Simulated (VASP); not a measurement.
**Band-edge properties of TlCl (Pm-3m)**

Wanted: where the band edges of TlCl lie, how heavy the carriers are and how strain moves the gap. The start is a cell from a database of measured crystal structures.

Method: LDA; plane waves and PAW (Tl_d, Cl), in the first sound run; inputs show where later runs differ, in VASP 6.6.1.

Report form: the programs' logs are mostly left out.

The database entry behind the starting cell differs from later determinations by our own check (0.1 to 0.3 % short, probably kX units), so it need not match the best structure at ambient conditions.

**1. The structure**

It takes space group Pm-3m (No. 221, cubic). The conventional cell has a = 3.834 Å, b = 3.834 Å, c = 3.834 Å, α = 90.00°, β = 90.00°, γ = 90.00°. Tl has 8 Cl at 3.32 Å nearest. Nearest to Cl lie 8 Tl at 3.32 Å. Farther neighbours and most contacts between anions are not listed.

**2. Relaxation of the atoms**

The cell is kept as given; the atoms are relaxed first, so that no residual force shifts the band edges.

INCAR reads:

```
SYSTEM = TlCl
PREC = Accurate
ENCUT = 400
EDIFF = 1E-06
NELM = 100
ISMEAR = 0
SIGMA = 0.02
LREAL = .FALSE.
ALGO = Normal
GGA = CA
NBANDS = 16
LORBIT = 11
LWAVE = .FALSE.
LCHARG = .FALSE.
KPAR = 4
IBRION = 2
NSW = 40
ISIF = 2
EDIFFG = -0.005
```

POSCAR reads:

```
TlCl
1.0
    3.8340000000      0.0000000000      0.0000000000
    0.0000000000      3.8340000000      0.0000000000
    0.0000000000      0.0000000000      3.8340000000
Tl Cl
1 1
Direct
    0.0000000000      0.0000000000      0.0000000000
    0.5000000000      0.5000000000      0.5000000000
```

KPOINTS reads:

```
Automatic mesh
0
Gamma
8 8 8
0 0 0
```

PAW data sets: Tl_d and Cl (LDA family, release 64).

On the command line:

```sh
mpirun -np 4 vasp_std
```

The job ended after 2.8 s (4 MPI ranks of Intel Xeon 6975P-C (Granite Rapids), shared host; peak memory 0.56 GiB).

The gap is read on the k-mesh alone, so it is an upper bound where the band edges lie off the mesh. The run keeps the 48 symmetry operations of its start, so it cannot find a distortion of lower symmetry.

The forces vanish from the start, and no atom moves.

This step gave:

- SCF cycles: 12
- electrons: 20
- bands: 16
- irreducible k-points: 35
- symmetry operations: 48
- free energy (TOTEN): -6.944 eV
- Fermi energy: 2.573 eV
- pressure: -3.189 GPa
- metallic: no
- valence top at k: 0.5, 0, 0
- conduction bottom at k: 0.5, 0, 0
- least direct gap at k: 0.5, 0, 0
- gap on the k-mesh: 1.842 eV
- least direct gap on the k-mesh: 1.842 eV

**3. Bands on a dense mesh**

A dense even mesh and a path are solved together, since either alone can miss a band edge.

Edit INCAR of step 2 so:

```diff
@@ -10,3 +10,3 @@
 GGA = CA
-NBANDS = 16
+NBANDS = 22
 LORBIT = 11
@@ -15,5 +15,2 @@
 KPAR = 4
-IBRION = 2
-NSW = 40
 ISIF = 2
-EDIFFG = -0.005
```

POSCAR is that of step 2.

KPOINTS reads:

```
Automatic mesh
0
Gamma
10 10 10
0 0 0
```

KPOINTS_OPT reads:

```
Line mode
24
Line-mode
Reciprocal
  0.00000000   0.00000000   0.00000000 GAMMA
  0.00000000   0.50000000   0.00000000 X

  0.00000000   0.50000000   0.00000000 X
  0.50000000   0.50000000   0.00000000 M

  0.50000000   0.50000000   0.00000000 M
  0.00000000   0.00000000   0.00000000 GAMMA

  0.00000000   0.00000000   0.00000000 GAMMA
  0.50000000   0.50000000   0.50000000 R

  0.50000000   0.50000000   0.50000000 R
  0.00000000   0.50000000   0.00000000 X

  0.50000000   0.50000000   0.00000000 M
  0.50000000   0.50000000   0.50000000 R
```

On the command line:

```sh
mpirun -np 4 vasp_std
```

Run time: 11 s. Hardware: 4 MPI ranks; peak memory 0.74 GiB.

Numbers from this step:

* bands: 22
* irreducible k-points: 56
* Fermi energy: 2.593 eV
* pressure: -3.214 GPa
* least gap on mesh and path: 1.842 eV
* least direct gap on mesh and path: 1.842 eV

The electronic bands at the labelled points (eV, zero at the valence-band top; v1 is the highest filled band, c1 the lowest empty one):

```tsv
point	v4	v3	v2	v1	c1	c2	c3	c4
Γ	-4.68	-1.54	-1.54	-1.54	7.61	7.61	7.64	7.64
0.48 of the way	-5.12	-1.34	-1.34	-1.09	4.40	7.05	7.05	7.95
X	-5.57	-1.08	-1.08	0.00	1.84	6.38	6.38	8.57
0.52 of the way	-4.94	-2.33	-1.13	-1.06	3.39	5.22	7.15	9.08
M	-3.48	-3.06	-3.06	-1.04	4.72	4.72	8.19	8.29
0.52 of the way	-5.02	-2.28	-1.21	-0.48	4.00	5.49	7.09	9.10
Γ	-4.68	-1.54	-1.54	-1.54	7.61	7.61	7.64	7.64
0.52 of the way	-4.66	-2.02	-2.02	-0.71	4.49	4.49	5.19	10.54
R	-2.25	-2.04	-2.04	-2.04	2.31	2.31	2.31	12.58
0.52 of the way	-4.51	-2.22	-1.58	-1.24	3.54	3.95	6.30	10.21
X	-5.57	-1.08	-1.08	0.00	1.84	6.38	6.38	8.57
jump to M	-3.48	-3.06	-3.06	-1.04	4.72	4.72	8.19	8.29
0.48 of the way	-3.04	-2.65	-2.65	-1.55	3.56	3.56	4.80	9.83
R	-2.25	-2.04	-2.04	-2.04	2.31	2.31	2.31	12.58
```

Of the projections kept (Tl, Cl), the largest for each band there; the rest of the weight can lie on other orbitals:

```tsv
point	v4	v3	v2	v1	c1	c2	c3	c4
Γ	Tl 0.87	Cl 0.96	Cl 0.96	Cl 0.96	Tl 1.00	Tl 1.00	Tl 0.79	Tl 0.79
X	Tl 0.75	Cl 0.98	Cl 0.98	Cl 0.65	Tl 0.79	Tl 1.00	Tl 1.00	-
M	Tl 1.00	Cl 0.89	Cl 0.89	Cl 1.00	Tl 0.54	Tl 0.54	Tl 0.59	Tl 1.00
Γ	Tl 0.87	Cl 0.96	Cl 0.96	Cl 0.96	Tl 1.00	Tl 1.00	Tl 0.79	Tl 0.79
R	Tl 1.00	Cl 0.94	Cl 0.94	Cl 0.94	Tl 1.00	Tl 1.00	Tl 1.00	Cl 0.69
X	Tl 0.75	Cl 0.98	Cl 0.98	Cl 0.65	Tl 0.79	Tl 1.00	Tl 1.00	-
```

At this level the gap is 1.84 eV. At -3.2 GPa the cell is away from the equilibrium volume of this level: left free, it would shrink.

**4. Effective masses**

Masses follow from the curvature at each edge; two step lengths test the parabola and the numerical noise.

INCAR reads:

```
SYSTEM = TlCl
PREC = Accurate
ENCUT = 400
EDIFF = 1E-08
NELM = 100
ISMEAR = 0
SIGMA = 0.02
LREAL = .FALSE.
ALGO = Normal
GGA = CA
NBANDS = 16
LORBIT = 11
LWAVE = .FALSE.
LCHARG = .FALSE.
KPAR = 4
```

POSCAR is that of step 3.

KPOINTS reads:

```
Automatic mesh
0
Gamma
8 8 8
0 0 0
```

KPOINTS_OPT reads:

```
points round the band edges
26
Reciprocal
  0.5000000000   0.0000000000   0.0000000000 1
  0.5000000000   0.0000000000   0.0000000000 1
  0.4951183996   0.0000000000   0.0000000000 1
  0.5048816004   0.0000000000   0.0000000000 1
  0.5000000000  -0.0048816004   0.0000000000 1
  0.5000000000   0.0048816004   0.0000000000 1
  0.5000000000   0.0000000000  -0.0048816004 1
  0.5000000000   0.0000000000   0.0048816004 1
  0.4816939984   0.0000000000   0.0000000000 1
  0.5183060016   0.0000000000   0.0000000000 1
  0.5000000000  -0.0183060016   0.0000000000 1
  0.5000000000   0.0183060016   0.0000000000 1
  0.5000000000   0.0000000000  -0.0183060016 1
  0.5000000000   0.0000000000   0.0183060016 1
  0.4951183996   0.0000000000   0.0000000000 1
  0.5048816004   0.0000000000   0.0000000000 1
  0.5000000000  -0.0048816004   0.0000000000 1
  0.5000000000   0.0048816004   0.0000000000 1
  0.5000000000   0.0000000000  -0.0048816004 1
  0.5000000000   0.0000000000   0.0048816004 1
  0.4816939984   0.0000000000   0.0000000000 1
  0.5183060016   0.0000000000   0.0000000000 1
  0.5000000000  -0.0183060016   0.0000000000 1
  0.5000000000   0.0183060016   0.0000000000 1
  0.5000000000   0.0000000000  -0.0183060016 1
  0.5000000000   0.0000000000   0.0183060016 1
```

On the command line:

```sh
mpirun -np 4 vasp_std
```

Wall time 4.4 s (4 MPI ranks); peak memory 0.6 GiB.

Numbers from this step:

| Property | Result |
| --- | --- |
| SCF cycles | 14 |
| bands | 16 |
| irreducible k-points | 35 |
| Fermi energy | 2.573 eV |
| pressure | -3.200 GPa |

Central differences; holes have negative curvature. Effective masses along the Cartesian axes:

```tsv
edge	band from the gap	direction	step (Å⁻¹)	mass (electron masses)
VBM	-1	x	0.008	-0.2353
VBM	-1	y	0.008	-0.5746
VBM	-1	z	0.008	-0.5746
VBM	-1	x	0.03	-0.2378
VBM	-1	y	0.03	-0.5746
VBM	-1	z	0.03	-0.5746
CBM	1	x	0.008	0.1539
CBM	1	y	0.008	0.2758
CBM	1	z	0.008	0.2758
CBM	1	x	0.03	0.1551
CBM	1	y	0.03	0.277
CBM	1	z	0.03	0.277
```

The run ends at a pressure of -3.20 GPa.

**5. Bands with spin-orbit coupling**

This step: LDA, spin-orbit coupling; plane waves and PAW (Tl_d, Cl) (VASP 6.6.1).

Spin-orbit coupling can split and shift the band edges, more so for heavy elements, so the bands are solved again with spinors.

INCAR reads:

```
SYSTEM = TlCl
PREC = Accurate
ENCUT = 400
EDIFF = 1E-06
NELM = 100
ISMEAR = 0
SIGMA = 0.02
LREAL = .FALSE.
ALGO = Normal
GGA = CA
LNONCOLLINEAR = .TRUE.
MAGMOM = 0 0 0 0 0 0
NBANDS = 32
GGA_COMPAT = .FALSE.
LASPH = .TRUE.
LSORBIT = .TRUE.
LORBIT = 11
LWAVE = .FALSE.
LCHARG = .FALSE.
KPAR = 4
ISIF = 2
```

POSCAR is that of step 4.

KPOINTS is that of step 4.

KPOINTS_OPT reads:

```
Line mode
16
Line-mode
Reciprocal
  0.00000000   0.00000000   0.00000000 GAMMA
  0.00000000   0.50000000   0.00000000 X

  0.00000000   0.50000000   0.00000000 X
  0.50000000   0.50000000   0.00000000 M

  0.50000000   0.50000000   0.00000000 M
  0.00000000   0.00000000   0.00000000 GAMMA

  0.00000000   0.00000000   0.00000000 GAMMA
  0.50000000   0.50000000   0.50000000 R

  0.50000000   0.50000000   0.50000000 R
  0.00000000   0.50000000   0.00000000 X

  0.50000000   0.50000000   0.00000000 M
  0.50000000   0.50000000   0.50000000 R
```

On the command line:

```sh
mpirun -np 4 vasp_ncl
```

The job ended after 26 s (4 MPI ranks; peak memory 1.1 GiB).

LASPH is on here and off in scalar runs of this session, so a comparison with those holds both changes. VASP adds spin-orbit coupling inside the spheres on scalar-relativistic partial waves, which describe the 6p1/2 states imperfectly, so such gaps can be off by a tenth of an eV or more.

Numbers from this step:

```yaml
scf_cycles: 13
bands: 32
free_energy_toten: -7.130 eV
fermi_energy: 2.571 eV
pressure: -3.336 GPa
least_gap_on_mesh_and_path: 1.492 eV
least_direct_gap_on_mesh_and_path: 1.723 eV
conduction_bottom_at_k: 0.5, 0.5, 0.5
```

The spin moment in the PAW sphere vanishes on all atoms.

On-site spin-orbit energy by atom:

```tsv
atom	on-site spin-orbit energy (eV)
Tl1	-0.374
Cl2	-0.004
```

Electronic bands along the path, in eV, zero at the valence-band top; v1 is the highest filled band, c1 the lowest empty one:

```tsv
point	v4	v3	v2	v1	c1	c2	c3	c4
Γ	-1.49	-1.49	-1.49	-1.49	6.28	6.28	7.62	7.62
0.47 of the way	-1.30	-1.30	-1.11	-1.11	4.26	4.26	6.57	6.57
X	-1.04	-1.04	0.00	0.00	1.72	1.72	5.84	5.84
0.53 of the way	-1.19	-1.19	-1.06	-1.06	3.26	3.26	5.14	5.14
M	-3.04	-3.04	-1.05	-1.05	4.17	4.17	5.06	5.06
0.53 of the way	-1.23	-1.23	-0.48	-0.48	3.81	3.81	5.49	5.49
Γ	-1.49	-1.49	-1.49	-1.49	6.28	6.28	7.62	7.62
0.53 of the way	-2.00	-2.00	-0.76	-0.76	3.72	3.72	4.79	4.79
R	-2.02	-2.02	-2.02	-2.02	1.49	1.49	2.67	2.67
0.47 of the way	-1.67	-1.67	-1.40	-1.40	3.04	3.04	3.95	3.95
X	-1.04	-1.04	0.00	0.00	1.72	1.72	5.84	5.84
jump to M	-3.04	-3.04	-1.05	-1.05	4.17	4.17	5.06	5.06
0.47 of the way	-2.65	-2.65	-1.54	-1.54	3.01	3.01	3.93	3.93
R	-2.02	-2.02	-2.02	-2.02	1.49	1.49	2.67	2.67
```

Of the projections kept (Tl, Cl), the largest for each band there; the rest of the weight can lie on other orbitals:

```tsv
point	v4	v3	v2	v1	c1	c2	c3	c4
Γ	Cl 0.97	Cl 0.97	Cl 0.97	Cl 0.97	Tl 0.80	Tl 0.80	Tl 1.00	Tl 1.00
X	Cl 0.98	Cl 0.98	Cl 0.65	Cl 0.65	Tl 0.81	Tl 0.81	Tl 0.99	Tl 0.99
M	Cl 0.90	Cl 0.90	Cl 1.00	Cl 1.00	Tl 0.56	Tl 0.56	Tl 0.54	Tl 0.54
Γ	Cl 0.97	Cl 0.97	Cl 0.97	Cl 0.97	Tl 0.80	Tl 0.80	Tl 1.00	Tl 1.00
R	Cl 0.95	Cl 0.94	Cl 0.95	Cl 0.95	Tl 1.00	Tl 1.00	Tl 1.00	Tl 1.00
X	Cl 0.98	Cl 0.98	Cl 0.65	Cl 0.65	Tl 0.81	Tl 0.81	Tl 0.99	Tl 0.99
```

**6. Effective masses with spin-orbit coupling**

The masses are taken again with the coupling, at the edges of the step before.

Edit INCAR of step 5 so:

```diff
@@ -3,3 +3,3 @@
 ENCUT = 400
-EDIFF = 1E-06
+EDIFF = 1E-08
 NELM = 100
@@ -20,2 +20 @@
 KPAR = 4
-ISIF = 2
```

POSCAR is that of step 5.

KPOINTS is that of step 5.

KPOINTS_OPT reads:

```
points round the band edges
26
Reciprocal
  0.5000000000   0.0000000000   0.0000000000 1
  0.5000000000   0.5000000000   0.5000000000 1
  0.4951183996   0.0000000000   0.0000000000 1
  0.5048816004   0.0000000000   0.0000000000 1
  0.5000000000  -0.0048816004   0.0000000000 1
  0.5000000000   0.0048816004   0.0000000000 1
  0.5000000000   0.0000000000  -0.0048816004 1
  0.5000000000   0.0000000000   0.0048816004 1
  0.4816939984   0.0000000000   0.0000000000 1
  0.5183060016   0.0000000000   0.0000000000 1
  0.5000000000  -0.0183060016   0.0000000000 1
  0.5000000000   0.0183060016   0.0000000000 1
  0.5000000000   0.0000000000  -0.0183060016 1
  0.5000000000   0.0000000000   0.0183060016 1
  0.4951183996   0.5000000000   0.5000000000 1
  0.5048816004   0.5000000000   0.5000000000 1
  0.5000000000   0.4951183996   0.5000000000 1
  0.5000000000   0.5048816004   0.5000000000 1
  0.5000000000   0.5000000000   0.4951183996 1
  0.5000000000   0.5000000000   0.5048816004 1
  0.4816939984   0.5000000000   0.5000000000 1
  0.5183060016   0.5000000000   0.5000000000 1
  0.5000000000   0.4816939984   0.5000000000 1
  0.5000000000   0.5183060016   0.5000000000 1
  0.5000000000   0.5000000000   0.4816939984 1
  0.5000000000   0.5000000000   0.5183060016 1
```

On the command line:

```sh
mpirun -np 4 vasp_ncl
```

Elapsed: 17 s, on 4 MPI ranks; peak memory 1.1 GiB.

This step gave:

| Property | Result |
| --- | --- |
| SCF cycles | 15 |
| pressure | -3.337 GPa |

The spin moment in the PAW sphere vanishes on all atoms.

On-site spin-orbit energy by atom:

```tsv
atom	on-site spin-orbit energy (eV)
Tl1	-0.374
Cl2	-0.004
```

Central differences; holes have negative curvature. Effective masses along the Cartesian axes:

```tsv
edge	band from the gap	direction	step (Å⁻¹)	mass (electron masses)
VBM	-1	x	0.008	-0.2282
VBM	-2	x	0.008	-0.2282
VBM	-1	y	0.008	-0.565
VBM	-2	y	0.008	-0.565
VBM	-1	z	0.008	-0.565
VBM	-2	z	0.008	-0.565
VBM	-1	x	0.03	-0.2309
VBM	-2	x	0.03	-0.2309
VBM	-1	y	0.03	-0.565
VBM	-2	y	0.03	-0.565
VBM	-1	z	0.03	-0.565
VBM	-2	z	0.03	-0.565
CBM	1	x	0.008	0.3126
CBM	2	x	0.008	0.3126
CBM	1	y	0.008	0.3126
CBM	2	y	0.008	0.3126
CBM	1	z	0.008	0.3126
CBM	2	z	0.008	0.3126
CBM	1	x	0.03	0.3135
CBM	2	x	0.03	0.3135
CBM	1	y	0.03	0.3135
CBM	2	y	0.03	0.3135
CBM	1	z	0.03	0.3135
CBM	2	z	0.03	0.3135
```

**7. Dielectric tensor, Born charges and zone-centre modes**

This step: LDA; plane waves and PAW (Tl_d, Cl) (VASP 6.6.1).

Perturbation theory gives the screening, the Born charges and the zone-centre modes; it wants a tight threshold.

INCAR reads:

```
SYSTEM = TlCl
PREC = Accurate
ENCUT = 400
EDIFF = 1E-08
NELM = 100
ISMEAR = 0
SIGMA = 0.02
LREAL = .FALSE.
ALGO = Normal
GGA = CA
NBANDS = 16
LORBIT = 11
LWAVE = .FALSE.
LCHARG = .FALSE.
KPAR = 4
IBRION = 8
LEPSILON = .TRUE.
```

POSCAR is that of step 6.

KPOINTS reads:

```
Automatic mesh
0
Gamma
10 10 10
0 0 0
```

On the command line:

```sh
mpirun -np 4 vasp_std
```

It took 71 s on 4 MPI ranks; peak memory 1.3 GiB.

Energies printed during the response cycles are not total energies of the cell. The dielectric response converges more slowly with the mesh than energies do, so tensor and charges may still move on a finer one. With imaginary modes the cell is no minimum, so the ionic parts of its dielectric, piezoelectric and elastic tensors have no meaning.

This step gave:

```yaml
bands: 16
irreducible_k_points: 56
pressure_of_the_cell: -3.201 GPa
largest_force_of_the_cell: 0 eV/Å
fermi_energy: 2.567 eV
conduction_bottom_at_k: 0.5, 0, 0
```

Electronic dielectric tensor with local fields:

```
5.64 0.00 0.00
0.00 5.64 0.00
0.00 0.00 5.64
```

Ionic part of the static dielectric tensor:

```
118.3   0.0   0.0
  0.0 118.3   0.0
  0.0   0.0 118.3
```

Born effective charge (e), principal values of the symmetric part by kind of site:

```tsv
atom	atoms with these values	low	middle	high	mean
Tl1	1	2.06	2.06	2.06	2.06
Cl2	1	-2.06	-2.06	-2.06	-2.06
```

In full for Tl1:

```
2.06 0.00 0.00
0.00 2.06 0.00
0.00 0.00 2.06
```

Transverse limit, no LO-TO splitting. Modes at Γ, with each element's share of the kinetic energy (negative means imaginary):

```tsv
mode	frequency (cm⁻¹)	symmetry	IR	Tl %	Cl %
1	-30.1	T1u	0.14	20	80
2	-30.1	T1u	0.14	20	80
3	-30.1	T1u	0.14	20	80
4	2.0	acoustic	5.9e-4	80	20
5	2.0	acoustic	5.9e-4	80	20
6	2.0	acoustic	5.9e-4	80	20
```

Displacements in mode 1 (-30.1 cm⁻¹), the largest set to 1:
```
Tl1  0.02  0.21  0.00
Cl2 -0.09 -1.00  0.01
```

**8. Bands on the mesh of the strain series**

The unstrained gap is taken on the mesh of the strained cells, so that mesh errors cancel.

INCAR reads:

```
SYSTEM = TlCl
PREC = Accurate
ENCUT = 400
EDIFF = 1E-06
NELM = 100
ISMEAR = 0
SIGMA = 0.02
LREAL = .FALSE.
ALGO = Normal
GGA = CA
NBANDS = 22
LORBIT = 11
LWAVE = .FALSE.
LCHARG = .FALSE.
KPAR = 4
ISIF = 2
```

POSCAR is that of step 7.

KPOINTS reads:

```
Automatic mesh
0
Gamma
8 8 8
0 0 0
```

KPOINTS_OPT reads:

```
Line mode
16
Line-mode
Reciprocal
  0.00000000   0.00000000   0.00000000 GAMMA
  0.00000000   0.50000000   0.00000000 X

  0.00000000   0.50000000   0.00000000 X
  0.50000000   0.50000000   0.00000000 M

  0.50000000   0.50000000   0.00000000 M
  0.00000000   0.00000000   0.00000000 GAMMA

  0.00000000   0.00000000   0.00000000 GAMMA
  0.50000000   0.50000000   0.50000000 R

  0.50000000   0.50000000   0.50000000 R
  0.00000000   0.50000000   0.00000000 X

  0.50000000   0.50000000   0.00000000 M
  0.50000000   0.50000000   0.50000000 R
```

On the command line:

```sh
mpirun -np 4 vasp_std
```

Run time: 8 s. Hardware: 4 MPI ranks; peak memory 0.64 GiB.

Numbers from this step:

* SCF cycles: 12
* bands: 22
* irreducible k-points: 35
* free energy (TOTEN): -6.944 eV
* Fermi energy: 2.600 eV
* pressure: -3.212 GPa
* least gap on mesh and path: 1.842 eV
* least direct gap on mesh and path: 1.842 eV

The electronic bands at the labelled points (eV, zero at the valence-band top; v1 is the highest filled band, c1 the lowest empty one):

```tsv
point	v4	v3	v2	v1	c1	c2	c3	c4
Γ	-4.68	-1.54	-1.54	-1.54	7.61	7.61	7.64	7.64
0.47 of the way	-5.10	-1.34	-1.34	-1.12	4.49	7.07	7.07	7.93
X	-5.57	-1.08	-1.08	0.00	1.84	6.38	6.38	8.57
0.53 of the way	-4.91	-2.36	-1.18	-1.06	3.44	5.20	7.18	9.08
M	-3.48	-3.06	-3.06	-1.04	4.72	4.72	8.19	8.29
0.53 of the way	-5.02	-2.26	-1.22	-0.48	4.06	5.52	7.09	9.06
Γ	-4.68	-1.54	-1.54	-1.54	7.61	7.61	7.64	7.64
0.53 of the way	-4.62	-2.03	-2.03	-0.76	4.41	4.41	5.21	10.59
R	-2.25	-2.04	-2.04	-2.04	2.31	2.31	2.31	12.58
0.47 of the way	-4.26	-2.28	-1.66	-1.41	3.55	3.64	5.85	10.32
X	-5.57	-1.08	-1.08	0.00	1.84	6.38	6.38	8.57
jump to M	-3.48	-3.06	-3.06	-1.04	4.72	4.72	8.19	8.29
0.47 of the way	-3.06	-2.67	-2.67	-1.53	3.60	3.60	4.89	9.76
R	-2.25	-2.04	-2.04	-2.04	2.31	2.31	2.31	12.58
```

Of the projections kept (Tl, Cl), the largest for each band there; the rest of the weight can lie on other orbitals:

```tsv
point	v4	v3	v2	v1	c1	c2	c3	c4
Γ	Tl 0.87	Cl 0.96	Cl 0.96	Cl 0.96	Tl 1.00	Tl 1.00	Tl 0.80	Tl 0.79
X	Tl 0.75	Cl 0.98	Cl 0.98	Cl 0.65	Tl 0.79	Tl 1.00	Tl 1.00	-
M	Tl 1.00	Cl 0.89	Cl 0.89	Cl 1.00	Tl 0.54	Tl 0.54	Tl 0.59	Tl 1.00
Γ	Tl 0.87	Cl 0.96	Cl 0.96	Cl 0.96	Tl 1.00	Tl 1.00	Tl 0.79	Tl 0.79
R	Tl 1.00	Cl 0.94	Cl 0.94	Cl 0.94	Tl 1.00	Tl 1.00	Tl 1.00	Cl 0.69
X	Tl 0.75	Cl 0.98	Cl 0.98	Cl 0.65	Tl 0.79	Tl 1.00	Tl 1.00	-
```

The path shows a direct gap of 1.84 eV (valence top at X, conduction bottom at X).

**9. Strained cell, atoms relaxed, strain hydrostatic -0.5 %**

Strain can move atoms inside the cell where symmetry leaves them free, so a relaxation comes before the gap is read.

Edit INCAR of step 8 so:

```diff
@@ -10,3 +10,3 @@
 GGA = CA
-NBANDS = 22
+NBANDS = 16
 LORBIT = 11
@@ -15,2 +15,5 @@
 KPAR = 4
+IBRION = 2
+NSW = 30
 ISIF = 2
+EDIFFG = -0.003
```

POSCAR reads:

```
TlCl
1.0
    3.8148300000      0.0000000000      0.0000000000
    0.0000000000      3.8148300000      0.0000000000
    0.0000000000      0.0000000000      3.8148300000
Tl Cl
1 1
Direct
    0.0000000000      0.0000000000      0.0000000000
    0.5000000000      0.5000000000      0.5000000000
```

KPOINTS is that of step 8.

On the command line:

```sh
mpirun -np 4 vasp_std
```

Wall time 3 s (4 MPI ranks); peak memory 0.54 GiB; 8.8 s of CPU time.

The forces vanish from the start, and no atom moves.

Numbers from this step:

```
bands                          : 16
free energy (TOTEN)            : -6.959 eV
Fermi energy                   : 2.756 eV
pressure                       : -2.869 GPa
gap on the k-mesh              : 1.805 eV
least direct gap on the k-mesh : 1.805 eV
```

(Part 1 of 2 ends here.)

[Lines on the potential files, build, host, timing and source positions are cut from VASP's logs without a mark.]

[Logs are printed without paths, hosts, clocks, repeated set-up lines and the standing remarks that a program may print on its own settings, such as how far it seeks lower states.]

[Hosts, paths, dates, database ids (printed as entryN), source tags and the programs' standing remarks are cut or masked in the printed files.]

[In band tables of VASP the shares of atoms and orbitals are scaled to a sum of 1 inside the atoms' spheres.]
